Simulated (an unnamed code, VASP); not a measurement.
## One calculation of ZrCu5, two programs

```xyz
6
Lattice="0.0000 3.4350 3.4350 3.4350 0.0000 3.4350 3.4350 3.4350 0.0000" Properties=species:S:1:pos:R:3 pbc="T T T"
Zr    0.0000    0.0000    0.0000
Cu    5.1525    5.1525    5.1525
Cu    4.2938    2.5762    4.2938
Cu    4.2938    4.2938    2.5762
Cu    2.5762    2.5762    2.5762
Cu    2.5762    4.2938    4.2938
```

Alike in both runs: task electric field gradients; functional PBE; k mesh 7 × 7 × 7; occupations fermi-dirac, width 0.08 eV; no spin polarisation.

|  | VASP | unnamed code |
| --- | --- | --- |
| version | VASP 6.6.1 | unnamed code |
| potentials or method | VASP PAW PBE potentials, release 64 (Zr_sv, Cu), cutoff 520 eV | all-electron PAW with datasets made for the crystal, scalar-relativistic |

```csv
,VASP,unnamed code,unnamed code less VASP
pressure (GPa),2.4,1.9,-0.48
rms of the force components (eV/Å),0.121,0.122,+0.0011
Vzz of the field gradient on the site that differs most (V/Å²),-55.1,-50.9,+4.18
```

The unnamed code ran all-electron here, so the differences hold the error of VASP's frozen core and of both bases. The unnamed code warned: «gradients_without_spin_orbit».

Cost of the runs:

- unnamed code: 56 s of wall time on 2 threads of an Arm Neoverse V1, started by `dft run input.yaml --threads 2 --pin off --max-ram 6144MiB --backend cpu --events-out ev --progress --plain --runs-dir out`.

Each run was timed once on a host shared with other jobs, which can slow it. A run may also have computed things that aren't shown. The unnamed code was a development build.
